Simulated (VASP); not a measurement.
# EuCd2P2 (P-3m1) in VASP: single point with LDA

Aim: the single point of EuCd2P2 with LDA.

Program: VASP 6.6.1. These are calculated values, not measurements. Logs are shortened: lines on timing, memory, paths and dates and some standing lists are left out, and cuts for length are marked.

## Step 1: The cell of the first run

It takes space group P-3m1 (No. 164, trigonal). Conventional cell: a = 4.340 Å, b = 4.340 Å, c = 7.133 Å, α = 90.00°, β = 90.00°, γ = 120.00°. Eu (site symmetry -3m) has 6 P at 3.06 Å and 6 Cd at 3.60 Å within 4.0 Å. Cd (site symmetry 3m) has 4 P at 2.64 to 2.79 Å and 3 Cd at 3.19 Å within 3.5 Å. P (site symmetry 3m) has 4 Cd at 2.64 to 2.79 Å and 3 Eu at 3.06 Å within 3.5 Å.

## Step 2: Single point, LDA, non-collinear spin, typed start, spin-orbit coupling

The input, INCAR:

```
SYSTEM = EuCd2P2
  PREC = Accurate
  ENCUT = 520
  EDIFF = 1E-6
  ISMEAR = -1
  SIGMA = 0.05
  LREAL = .False.
  LASPH = .True.
  NELM = 150
  ALGO = Normal
  ISIF = 2
  LWAVE = .False.
  LCHARG = .True.
  MAGMOM = 0 0 6.76 0 0 0 0 0 0 0 0 0 0 0 0
  LORBIT = 11
  LSORBIT = .True.
  GGA_COMPAT = .False.
  LORBMOM = .True.
  LMAXMIX = 6
  GGA = CA
  LVHAR = .True.
  NBANDS = 66
  KPAR = 4
```

The input, KPOINTS:

```
Automatic mesh
0
Gamma
  8 8 4
  0 0 0
```

The input, POSCAR:

```
EuCd2P2
1.0
    4.3397285508      0.0000000000      0.0000000000
   -2.1698642754      3.7583151705      0.0000000000
    0.0000000000      0.0000000000      7.1326169200
Eu Cd P
1 2 2
Direct
    0.0000000000      0.0000000000      0.0000000000
    0.6666666700      0.3333333300      0.3615911800
    0.3333333300      0.6666666700      0.6384088200
    0.6666666700      0.3333333300      0.7529723400
    0.3333333300      0.6666666700      0.2470276600
```

Potentials or basis: VASP PAW PBE potentials, release 64 (Eu, Cd, P).

Command:

```sh
$ cat potpaw_PBE.64/Eu/POTCAR potpaw_PBE.64/Cd/POTCAR potpaw_PBE.64/P/POTCAR > POTCAR
$ mpirun -np 4 vasp_ncl > vasp.out
```

OUTCAR:

```text
SYSTEM = EuCd2P2
   PREC = Accurate
   ENCUT = 520
   EDIFF = 1E-6
   ISMEAR = -1
   LREAL = .False.
   LASPH = .True.
   NELM = 150
   ISIF = 2
   LORBIT = 11
   LSORBIT = .True.
   GGA = CA

 ion  position               nearest neighbor table
   1  0.000  0.000  0.000-   4 3.06   5 3.06   5 3.06   4 3.06   4 3.06   5 3.06   2 3.60   3 3.60
                             3 3.60   2 3.60   3 3.60   2 3.60
   2  0.667  0.333  0.362-   5 2.64   5 2.64   5 2.64   4 2.79   3 3.19   3 3.19   3 3.19   1 3.60
                             1 3.60   1 3.60
   3  0.333  0.667  0.638-   4 2.64   4 2.64   4 2.64   5 2.79   2 3.19   2 3.19   2 3.19   1 3.60
                             1 3.60   1 3.60
   4  0.667  0.333  0.753-   3 2.64   3 2.64   3 2.64   2 2.79   1 3.06   1 3.06   1 3.06
   5  0.333  0.667  0.247-   2 2.64   2 2.64   2 2.64   3 2.79   1 3.06   1 3.06   1 3.06

  LATTYP: Found a hexagonal cell.
 ALAT       =     4.3397285508
 C/A-ratio  =     1.6435629179

  Lattice vectors:

 A1 = (   4.3397285508,   0.0000000000,   0.0000000000)
 A2 = (  -2.1698642754,   3.7583151705,   0.0000000000)
 A3 = (   0.0000000000,   0.0000000000,   7.1326169200)

Analysis of symmetry for initial positions (statically):
=====================================================================
 Subroutine PRICEL returns:
 Original cell was already a primitive cell.

 Routine SETGRP: Setting up the symmetry group for a
 hexagonal supercell.

 Subroutine GETGRP returns: Found 12 space group operations
 (whereof 12 operations were pure point group operations)
 out of a pool of 24 trial point group operations.

The static configuration has the point symmetry D_3d.

Analysis of symmetry for dynamics (positions and initial velocities):
=====================================================================
 Subroutine PRICEL returns:
 Original cell was already a primitive cell.

 Routine SETGRP: Setting up the symmetry group for a
 hexagonal supercell.

 Subroutine GETGRP returns: Found 12 space group operations
 (whereof 12 operations were pure point group operations)
 out of a pool of 24 trial point group operations.

The dynamic configuration has the point symmetry D_3d.

Analysis of structural, dynamic, and magnetic symmetry:
=====================================================================
 Subroutine PRICEL returns:
 Original cell was already a primitive cell.

 Routine SETGRP: Setting up the symmetry group for a
 hexagonal supercell.

 Subroutine GETGRP returns: Found  6 space group operations
 (whereof  6 operations were pure point group operations)
 out of a pool of 24 trial point group operations.

The overall configuration has the point symmetry S_6 .

 Subroutine INISYM returns: Found  6 space group operations
 (whereof  6 operations are pure point group operations),
 and found     1 'primitive' translations

----------------------------------------------------------------------------------------

                                     Primitive cell

  volume of cell :     116.3335

  direct lattice vectors                    reciprocal lattice vectors
     4.339728551  0.000000000  0.000000000     0.230429159  0.133038337  0.000000000
    -2.169864275  3.758315170  0.000000000     0.000000000  0.266076674  0.000000000
     0.000000000  0.000000000  7.132616920     0.000000000  0.000000000  0.140200997

  length of vectors
     4.339728551  4.339728551  7.132616920     0.266076674  0.266076674  0.140200997

  position of ions in fractional coordinates (direct lattice)
     0.000000000  0.000000000  0.000000000
     0.666666670  0.333333330  0.361591180
     0.333333330  0.666666670  0.638408820
     0.666666670  0.333333330  0.752972340
     0.333333330  0.666666670  0.247027660

  ion indices of the primitive-cell ions
   primitive index   ion index
                 1           1
                 2           2
                 3           3
                 4           4
                 5           5

----------------------------------------------------------------------------------------

 KPOINTS: Automatic mesh

Automatic generation of k-mesh.
 Grid dimensions read from file:
 generate k-points for:    8    8    4

 Generating k-lattice:
[... 86 lines left out ...]
   LORBIT       =     11    0 simple, 1 ext, 2 COOP (PROOUT), +10 PAW based schemes
   GGA     = CA    functional components
   LHFCALC =     F    Hartree Fock is set to
   AEXX    =    0.0000 exact exchange contribution
   IVDW    =     0    specifies the selected vdW correction
   LEPSILON=     F    determine dielectric tensor
   LRPA    =     F    only Hartree local field effects (RPA)
  energy-cutoff  :      520.00
  volume of cell :      116.33
 maximum number of plane-waves:      6304
   NGX = 17   NGY = 17   NGZ = 27

 number of electron      50.9999989 magnetization      -0.0000000     -0.0000000      6.8593981

 number of electron      50.9999990 magnetization      -0.0000000      0.0000000      6.9166166

 number of electron      50.9999990 magnetization       0.0000000      0.0000000      6.9189973

 Free energy of the ion-electron system (eV)
  ---------------------------------------------------
  ext. energy  EPLUGINS =         0.00000000
  ---------------------------------------------------
  free energy    TOTEN  =       -30.32146942 eV

  energy without entropy =      -30.30577771  energy(sigma->0) =      -30.31362356

 E-fermi :   4.0476     XC(G=0): -10.4224

 val. band max:        4.0065635928   @ k =   0.5000   0.0000   0.5000
 cond. band min:       4.0538097813   @ k =   0.0000   0.0000   0.2500
 fundamental gap:      0.0472461885
 Fermi energy:         4.0476196895

 k-point     1 :       0.0000    0.0000    0.0000
  band No.  band energies     occupation
      1     -37.2799      1.00000
      2     -34.5140      1.00000
      3     -18.1673      1.00000
      4     -17.5740      1.00000
      5     -15.0421      1.00000
      6     -14.1340      1.00000
[... 1573 lines left out ...]
     62       7.2625      0.00000
     63       7.4434      0.00000

 [... further k-points ...]

 [bands above 63 left out]

------------------------ aborting loop because EDIFF is reached ----------------------------------------

  FORCE on cell =-STRESS in cart. coord.  units (eV):
  Direction    XX          YY          ZZ          XY          YZ          ZX
  --------------------------------------------------------------------------------------
  -------------------------------------------------------------------------------------
  Total       -3.3927396     -3.3927396     -3.8677426      0.0000001      0.0000000     -0.0000000
  in kB      -46.7257683    -46.7257683    -53.2676434      0.0000012      0.0000000     -0.0000000
  external PRESSURE =     -48.9063933 kB  Pullay stress =       0.0000000 kB

 VOLUME and BASIS-vectors are now :
 -----------------------------------------------------------------------------
  energy-cutoff  :      520.00
  volume of cell :      116.33
      direct lattice vectors                 reciprocal lattice vectors
     4.339728551  0.000000000  0.000000000     0.230429159  0.133038337  0.000000000
    -2.169864275  3.758315170  0.000000000     0.000000000  0.266076674  0.000000000
     0.000000000  0.000000000  7.132616920     0.000000000  0.000000000  0.140200997

 POSITION                                       TOTAL-FORCE (eV/Angst)
 -----------------------------------------------------------------------------------
      0.00000      0.00000      0.00000         0.000000      0.000000      0.000000
      2.16986      1.25277      2.57909         0.000000     -0.000000     -0.028862
     -0.00000      2.50554      4.55353        -0.000000      0.000000      0.028862
      2.16986      1.25277      5.37066        -0.000000      0.000000      0.054693
     -0.00000      2.50554      1.76195         0.000000     -0.000000     -0.054693
 -----------------------------------------------------------------------------------
    total drift:                               -0.000000      0.000000      0.000000

  FREE ENERGIE OF THE ION-ELECTRON SYSTEM (eV)
  ---------------------------------------------------
  free  energy   TOTEN  =       -30.3214694150 eV

  energy  without entropy=      -30.3057777088  energy(sigma->0) =      -30.31362356

 orbital moment (x)

 # of ion     p       d       f       tot
 ------------------------------------------------
  1        -0.000   0.000  -0.000  -0.000
  2         0.000  -0.000   0.000  -0.000
  3         0.000  -0.000   0.000  -0.000
  4        -0.000   0.000   0.000  -0.000
  5         0.000   0.000   0.000   0.000
 ------------------------------------------------
           -0.000  -0.000  -0.000  -0.000

 orbital moment (y)

 # of ion     p       d       f       tot
 ------------------------------------------------
  1        -0.000   0.000  -0.000  -0.000
  2         0.000  -0.000   0.000  -0.000
  3         0.000  -0.000   0.000  -0.000
  4        -0.000   0.000   0.000  -0.000
  5        -0.000   0.000   0.000  -0.000
 ------------------------------------------------
            0.000   0.000  -0.000  -0.000

 orbital moment (z)

 # of ion     p       d       f       tot
 ------------------------------------------------
  1        -0.011  -0.003  -0.233  -0.247
  2         0.000  -0.000   0.000  -0.000
  3         0.000  -0.000   0.000  -0.000
  4         0.001   0.000   0.000   0.001
  5         0.001   0.000   0.000   0.001
 ------------------------------------------------
           -0.009  -0.003  -0.233  -0.245

 Spin-Orbit-Coupling matrix elements

 Ion:    1  E_soc:     -1.1542231
 l=   1
     0.0000000    -0.1521578    -0.1520246
    -0.1521578     0.0000000    -0.1521578
    -0.1520246    -0.1521578     0.0000000
 l=   2
     0.0000000    -0.0001459     0.0000000    -0.0001459    -0.0005014
    -0.0001459     0.0000000    -0.0003639    -0.0001307    -0.0001459
     0.0000000    -0.0003639     0.0000000    -0.0003639     0.0000000
    -0.0001459    -0.0001307    -0.0003639     0.0000000    -0.0001459
    -0.0005014    -0.0001459     0.0000000    -0.0001459     0.0000000
 l=   3
     0.0000000    -0.0055651     0.0000000     0.0000000     0.0000000    -0.0055651    -0.0103435
    -0.0055651     0.0000000    -0.0092456     0.0000000    -0.0092456    -0.0040517    -0.0056000
     0.0000000    -0.0092456     0.0000000    -0.0222042    -0.0007120    -0.0092456     0.0000000
     0.0000000     0.0000000    -0.0222042     0.0000000    -0.0222042     0.0000000     0.0000000
[... 69 lines left out ...]
 l=   2
     0.0000000     0.0000000     0.0000000     0.0000000     0.0000000
     0.0000000     0.0000000     0.0000000     0.0000000     0.0000000
     0.0000000     0.0000000     0.0000000     0.0000000     0.0000000
     0.0000000     0.0000000     0.0000000     0.0000000     0.0000000
     0.0000000     0.0000000     0.0000000     0.0000000     0.0000000
 l=   3
     0.0000000     0.0000000     0.0000000     0.0000000     0.0000000     0.0000000     0.0000000
     0.0000000     0.0000000     0.0000000     0.0000000     0.0000000     0.0000000     0.0000000
     0.0000000     0.0000000     0.0000000     0.0000000     0.0000000     0.0000000     0.0000000
     0.0000000     0.0000000     0.0000000     0.0000000     0.0000000     0.0000000     0.0000000
     0.0000000     0.0000000     0.0000000     0.0000000     0.0000000     0.0000000     0.0000000
     0.0000000     0.0000000     0.0000000     0.0000000     0.0000000     0.0000000     0.0000000
     0.0000000     0.0000000     0.0000000     0.0000000     0.0000000     0.0000000     0.0000000

 total charge

# of ion       s       p       d       f       tot
--------------------------------------------------
    1        2.024   5.724   0.336   6.644  14.728
    2        0.478   0.353   9.517   0.000  10.348
    3        0.478   0.353   9.517   0.000  10.348
    4        1.030   1.439   0.000   0.000   2.468
    5        1.030   1.439   0.000   0.000   2.468
--------------------------------------------------
tot          5.040   9.306  19.371   6.644  40.360

 magnetization (x)

# of ion       s       p       d       f       tot
--------------------------------------------------
    1        0.000   0.000   0.000  -0.000  -0.000
    2       -0.000   0.000   0.000   0.000  -0.000
    3       -0.000   0.000   0.000   0.000  -0.000
    4       -0.000   0.000   0.000   0.000   0.000
    5       -0.000   0.000   0.000   0.000   0.000
--------------------------------------------------
tot         -0.000   0.000   0.000  -0.000  -0.000

 magnetization (y)

# of ion       s       p       d       f       tot
--------------------------------------------------
    1        0.000   0.000  -0.000   0.000  -0.000
    2        0.000   0.000   0.000   0.000   0.000
    3        0.000   0.000   0.000   0.000   0.000
    4        0.000  -0.000   0.000   0.000   0.000
    5        0.000  -0.000   0.000   0.000   0.000
--------------------------------------------------
tot          0.000  -0.000  -0.000   0.000  -0.000

 magnetization (z)

# of ion       s       p       d       f       tot
--------------------------------------------------
    1       -0.007  -0.081   0.072   6.563   6.547
    2        0.003   0.001   0.002   0.000   0.006
    3        0.003   0.001   0.002   0.000   0.006
    4       -0.002  -0.014   0.000   0.000  -0.016
    5       -0.002  -0.014   0.000   0.000  -0.016
--------------------------------------------------
tot         -0.007  -0.107   0.076   6.563   6.526
```

It took 13 min on 4 MPI ranks of AMD EPYC 7R43 (Zen 3), shared host; peak memory 0.73 GiB.

What came out:

- Free energy: -30.3215 eV
- Pressure: -4.9 GPa
- Largest force: 0.055 eV/Å
- Net moment: 6.92 μB per cell
- Valence electrons inside the program's atomic spheres: Eu 14.73; Cd 10.35; P 2.47

Forces in eV/Å, atoms in the order of the input:
```
Eu   0.000  0.000  0.000
Cd   0.000  0.000 -0.029
Cd   0.000  0.000  0.029
P    0.000  0.000  0.055
P    0.000  0.000 -0.055
```

Moments on the atoms (μB; x, y, z):
```
Eu   0.00  0.00  6.55
Cd   0.00  0.00  0.01
Cd   0.00  0.00  0.01
P    0.00  0.00 -0.02
P    0.00  0.00 -0.02
```

Caveat: the PAW data sets were made with another functional, which shifts forces and pressure a little; a cell with one magnetic atom can't hold antiferromagnetic order, which such compounds often take; without U or exact exchange the f levels are misplaced, which can shift volumes. The state reached can hang on the start; a lower one may exist.
